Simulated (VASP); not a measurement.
# Ba7Cl2F12 (P-6) in VASP: electric field gradients with PBE

Aim: the electric field gradients of Ba7Cl2F12 with PBE.

Program: VASP 6.6.1. These are calculated values, not measurements. Logs are shortened: lines on timing, memory, paths and dates and some standing lists are left out, and cuts for length are marked.

## (1) The cell of the first run

It takes space group P-6 (No. 174, hexagonal). The conventional cell has a = 10.684 Å, b = 10.684 Å, c = 4.183 Å, α = 90.00°, β = 90.00°, γ = 120.00°. Ba (site symmetry m) has 7 F at 2.64 to 2.75 Å and 2 Cl at 3.35 Å within 3.5 Å. Ba (site symmetry m) has 7 F at 2.60 to 2.97 Å and 2 Cl at 3.33 Å within 3.4 Å. Ba (site symmetry -6) has 9 F at 2.57 to 2.89 Å within 3.4 Å. Within 4.5 Å of Cl (site symmetry -6) lie 9 Ba at 3.33 to 4.46 Å and 12 F at 3.44 to 4.18 Å and 2 Cl at 4.18 Å. Within 4.4 Å of Cl (site symmetry -6) lie 9 Ba at 3.35 to 4.39 Å and 12 F at 3.49 to 3.82 Å and 2 Cl at 4.18 Å. Within 3.5 Å of F (site symmetry m) lie 4 Ba at 2.63 to 2.75 Å and 5 F at 3.03 to 3.13 Å and 2 Cl at 3.49 Å. F (site symmetry m) has 5 Ba at 2.73 to 2.97 Å and 9 F at 3.11 to 3.46 Å within 3.6 Å. Within 3.5 Å of F (site symmetry m) lie 4 Ba at 2.65 to 2.71 Å and 5 F at 2.94 to 3.27 Å and 2 Cl at 3.44 Å.

## (2) Electric field gradients, PBE

INCAR reads:

```
SYSTEM = Ba7Cl2F12
ALGO = Fast
EDIFF = 1E-8
ENCUT = 520
GGA = PE
ISIF = 2
ISMEAR = -1
LASPH = .True.
LCHARG = .False.
LEFG = .True.
LREAL = Auto
LWAVE = .False.
NBANDS = 100
NELM = 100
PREC = Accurate
SIGMA = 0.02
```

KPOINTS reads:

```
k-points
0
Gamma
  3 3 5
  0 0 0
```

POSCAR reads:

```
Ba7Cl2F12
1.0
   10.6844036641      0.0000000000      0.0000000000
   -5.3422018321      9.2529649974      0.0000000000
    0.0000000000      0.0000000000      4.1829100800
Ba Cl F
7 2 12
Direct
    0.6213691900      0.5530558700      0.5000000000
    0.4469441300      0.0683133200      0.5000000000
    0.9316866800      0.3786308100      0.5000000000
    0.7429598900      0.9663161300      0.0000000000
    0.0336838700      0.7766437600      0.0000000000
    0.2233562400      0.2570401100      0.0000000000
    0.3333333333      0.6666666667      0.0000000000
    0.0000000000      0.0000000000      0.5000000000
    0.6666666667      0.3333333333      0.0000000000
    0.3829460800      0.2795823100      0.5000000000
    0.7204176900      0.1033637700      0.5000000000
    0.8966362300      0.6170539200      0.5000000000
    0.5488413300      0.7647337500      0.5000000000
    0.2352662500      0.7841075800      0.5000000000
    0.2158924200      0.4511586700      0.5000000000
    0.7639508000      0.7290209300      0.0000000000
    0.2709790700      0.0349298700      0.0000000000
    0.9650701300      0.2360492000      0.0000000000
    0.4544549100      0.5108003100      0.0000000000
    0.4891996900      0.9436546000      0.0000000000
    0.0563454000      0.5455450900      0.0000000000
```

Potentials or basis: VASP PAW PBE potentials, release 64 (Ba_sv, Cl, F).

Run with:

```console
$ cat potpaw_PBE.64/Ba_sv/POTCAR potpaw_PBE.64/Cl/POTCAR potpaw_PBE.64/F/POTCAR > POTCAR
$ mpirun -np 1 vasp_std > vasp.out
```

OUTCAR:

```text
SYSTEM = Ba7Cl2F12
   EDIFF = 1E-8
   ENCUT = 520
   GGA = PE
   ISIF = 2
   ISMEAR = -1
   LASPH = .True.
   LREAL = Auto
   NELM = 100
   PREC = Accurate

 ion  position               nearest neighbor table
   1  0.621  0.553  0.500-  19 2.64  19 2.64  12 2.67  16 2.71  16 2.71  13 2.73  10 2.75   9 3.35
                             9 3.35   5 4.35   5 4.35   6 4.36   6 4.36   7 4.37   7 4.37   4 4.45
   2  0.447  0.068  0.500-  20 2.64  20 2.64  10 2.67  17 2.71  17 2.71  14 2.73  11 2.75   9 3.35
                             9 3.35   6 4.35   6 4.35   4 4.36   4 4.36   7 4.37   7 4.37   5 4.45
   3  0.932  0.379  0.500-  21 2.64  21 2.64  11 2.67  18 2.71  18 2.71  15 2.73  12 2.75   9 3.35
                             9 3.35   4 4.35   4 4.35   5 4.36   5 4.36   7 4.37   7 4.37   6 4.45
   4  0.743  0.966  0.000-  20 2.60  11 2.63  11 2.63  16 2.65  18 2.66  13 2.97  13 2.97   8 3.33
                             8 3.33   7 3.92   3 4.35   3 4.35   2 4.36   2 4.36   1 4.45   1 4.45
   5  0.034  0.777  0.000-  21 2.60  12 2.63  12 2.63  17 2.65  16 2.66  14 2.97  14 2.97   8 3.33
                             8 3.33   7 3.92   1 4.35   1 4.35   3 4.36   3 4.36   2 4.45   2 4.45
   6  0.223  0.257  0.000-  19 2.60  10 2.63  10 2.63  18 2.65  17 2.66  15 2.97  15 2.97   8 3.33
                             8 3.33   7 3.92   2 4.35   2 4.35   1 4.36   1 4.36   3 4.45   3 4.45
   7  0.333  0.667  0.000-  21 2.57  20 2.57  19 2.57  14 2.89  14 2.89  15 2.89  15 2.89  13 2.89
                            13 2.89   5 3.92   4 3.92   6 3.92   2 4.37   2 4.37   3 4.37   3 4.37
   8  0.000  0.000  0.500-   6 3.33   6 3.33   4 3.33   4 3.33   5 3.33   5 3.33
   9  0.667  0.333  0.000-   3 3.35   3 3.35   2 3.35   2 3.35   1 3.35   1 3.35
  10  0.383  0.280  0.500-   6 2.63   6 2.63   2 2.67   1 2.75
  11  0.720  0.103  0.500-   4 2.63   4 2.63   3 2.67   2 2.75
  12  0.897  0.617  0.500-   5 2.63   5 2.63   1 2.67   3 2.75
  13  0.549  0.765  0.500-   1 2.73   7 2.89   7 2.89   4 2.97   4 2.97
  14  0.235  0.784  0.500-   2 2.73   7 2.89   7 2.89   5 2.97   5 2.97
  15  0.216  0.451  0.500-   3 2.73   7 2.89   7 2.89   6 2.97   6 2.97
  16  0.764  0.729  0.000-   4 2.65   5 2.66   1 2.71   1 2.71
  17  0.271  0.035  0.000-   5 2.65   6 2.66   2 2.71   2 2.71
  18  0.965  0.236  0.000-   6 2.65   4 2.66   3 2.71   3 2.71
  19  0.454  0.511  0.000-   7 2.57   6 2.60   1 2.64   1 2.64
  20  0.489  0.944  0.000-   7 2.57   4 2.60   2 2.64   2 2.64
  21  0.056  0.546  0.000-   7 2.57   5 2.60   3 2.64   3 2.64

  LATTYP: Found a hexagonal cell.
 ALAT       =    10.6844036641
 C/A-ratio  =     0.3914968221

  Lattice vectors:

 A1 = (  10.6844036641,   0.0000000000,   0.0000000000)
 A2 = (  -5.3422018321,   9.2529649974,   0.0000000000)
 A3 = (   0.0000000000,   0.0000000000,   4.1829100800)

Analysis of symmetry for initial positions (statically):
[... 1101 lines left out ...]
  Total        4.7293868      4.7293868      4.4747435      0.0000000      0.0000000      0.0000000
  in kB       18.3233840     18.3233840     17.3368023      0.0000000      0.0000000      0.0000000
  external PRESSURE =      17.9945234 kB  Pullay stress =       0.0000000 kB

 VOLUME and BASIS-vectors are now :
 -----------------------------------------------------------------------------
  energy-cutoff  :      520.00
  volume of cell :      413.53
      direct lattice vectors                 reciprocal lattice vectors
    10.684403664  0.000000000  0.000000000     0.093594367  0.054036733  0.000000000
    -5.342201832  9.252964997  0.000000000     0.000000000  0.108073466  0.000000000
     0.000000000  0.000000000  4.182910080     0.000000000  0.000000000  0.239068013

 POSITION                                       TOTAL-FORCE (eV/Angst)
 -----------------------------------------------------------------------------------
      3.68442      5.11741      2.09146         0.037984     -0.023689      0.000000
      4.41039      0.63210      2.09146         0.001523      0.044740      0.000000
      7.93179      3.50346      2.09146        -0.039507     -0.021051     -0.000000
      2.77583      8.94129      0.00000         0.058234      0.017833      0.000000
     -3.78910      7.18626      0.00000        -0.044561      0.041515      0.000000
      1.01327      2.37838      0.00000        -0.013673     -0.059349      0.000000
[... 13 lines left out ...]
      0.18561      8.73160      0.00000        -0.004791     -0.000185      0.000000
     -2.31239      5.04791      0.00000         0.002556     -0.004057      0.000000
 -----------------------------------------------------------------------------------
    total drift:                               -0.000006      0.000002      0.000000

  FREE ENERGIE OF THE ION-ELECTRON SYSTEM (eV)
  ---------------------------------------------------
  free  energy   TOTEN  =      -115.8054471285 eV

  energy  without entropy=     -115.8054471285  energy(sigma->0) =     -115.80544713

 Electric field gradients (V/A^2)
---------------------------------------------------------------------
 ion       V_xx      V_yy      V_zz      V_xy      V_xz      V_yz
---------------------------------------------------------------------
   1     -18.822    44.232   -25.410   -50.446    -0.000    -0.000
   2     -15.220    40.629   -25.410    52.525    -0.000    -0.000
   3      72.156   -46.746   -25.410    -2.080    -0.000    -0.000
   4     -16.624   -26.464    43.088    47.845     0.000    -0.000
   5      17.431   -60.519    43.088   -28.183    -0.000     0.000
   6     -65.438    22.349    43.089   -19.662     0.000    -0.000
[... 13 lines left out ...]
  20      -0.255     4.705    -4.450    -4.525    -0.000     0.000
  21      -0.445     4.895    -4.450     4.404     0.000    -0.000
---------------------------------------------------------------------

 Electric field gradients after diagonalization (V/A^2)
 (convention: |V_zz| > |V_xx| > |V_yy|)
----------------------------------------------------------------------
 ion       V_xx      V_yy      V_zz     asymmetry (V_yy - V_xx)/ V_zz
----------------------------------------------------------------------
   1     -46.782   -25.410    72.192       0.296
   2     -46.782   -25.410    72.192       0.296
   3     -46.782   -25.410    72.192       0.296
   4      43.088    26.553   -69.641       0.237
   5      43.088    26.553   -69.641       0.237
   6      43.089    26.552   -69.641       0.237
[... 13 lines left out ...]
  20      -4.450    -2.935     7.385       0.205
  21      -4.450    -2.925     7.375       0.207
----------------------------------------------------------------------

           NMR quadrupolar parameters

 Cq : quadrupolar parameter    Cq=e*Q*V_zz/h
 eta: asymmetry parameters     (V_yy - V_xx)/ V_zz
 Q  : nuclear electric quadrupole moment in mb (millibarn)
----------------------------------------------------------------------
 ion       Cq(MHz)       eta       Q (mb)
----------------------------------------------------------------------
   1       0.175       0.296       1.000
   2       0.175       0.296       1.000
   3       0.175       0.296       1.000
   4      -0.168       0.237       1.000
   5      -0.168       0.237       1.000
   6      -0.168       0.237       1.000
[... 13 lines left out ...]
  20       0.018       0.205       1.000
  21       0.018       0.207       1.000
----------------------------------------------------------------------
```

Wall time 13 min (1 thread of AMD EPYC 9R45 (Zen 5), shared host); peak memory 0.58 GiB.

Results:

```
Free energy                             : -115.8054 eV
Pressure                                : 1.8 GPa
Largest force                           : 0.061 eV/Å
Band gap on the k mesh                  : 6.12 eV
Largest electric field gradient by atom : Ba +72.2, -69.6, +76.1 (each value once); Cl +8.5, +12.3; F +8.3, -15.8, +4.2, +7.4 (each value once) V/Å²
```

Forces on the atoms (eV/Å):
```
Ba   0.038 -0.024  0.000
Ba   0.002  0.045  0.000
Ba  -0.040 -0.021  0.000
Ba   0.058  0.018  0.000
Ba  -0.045  0.042  0.000
Ba  -0.014 -0.059  0.000
Ba   0.000  0.000  0.000
Cl   0.000  0.000  0.000
Cl   0.000  0.000  0.000
F    0.002  0.001  0.000
F   -0.002  0.001  0.000
F    0.000 -0.002  0.000
F    0.014 -0.007  0.000
F   -0.001  0.016  0.000
F   -0.014 -0.009  0.000
F    0.015  0.026  0.000
F   -0.030  0.000  0.000
F    0.015 -0.026  0.000
F    0.002  0.004  0.000
F   -0.005  0.000  0.000
F    0.003 -0.004  0.000
```

Electric field gradients, principal values (V/Å²):
```
atom    least   middle  greatest (by size)
1 Ba  -25.410  -46.782              72.192
2 Ba  -25.410  -46.782              72.192
3 Ba  -25.410  -46.782              72.192
4 Ba   26.553   43.088             -69.641
5 Ba   26.553   43.088             -69.641
6 Ba   26.552   43.089             -69.641
7 Ba  -38.043  -38.044              76.088
8 Cl   -4.256   -4.256               8.512
9 Cl   -6.144   -6.145              12.289
10 F   -3.877   -4.375               8.252
11 F   -3.878   -4.377               8.255
12 F   -3.875   -4.377               8.252
13 F    7.525    8.284             -15.809
14 F    7.522    8.288             -15.811
15 F    7.524    8.286             -15.810
16 F   -1.543   -2.640               4.183
17 F   -1.541   -2.641               4.182
18 F   -1.544   -2.640               4.184
19 F   -2.932   -4.452               7.384
20 F   -2.935   -4.450               7.385
21 F   -2.925   -4.450               7.375
```

Caveat: without QUAD_EFG the Cq values of the log hold for a quadrupole moment of 1 mb, not for the nuclei; spin-orbit coupling is left out, which moves the levels of the heavy elements.
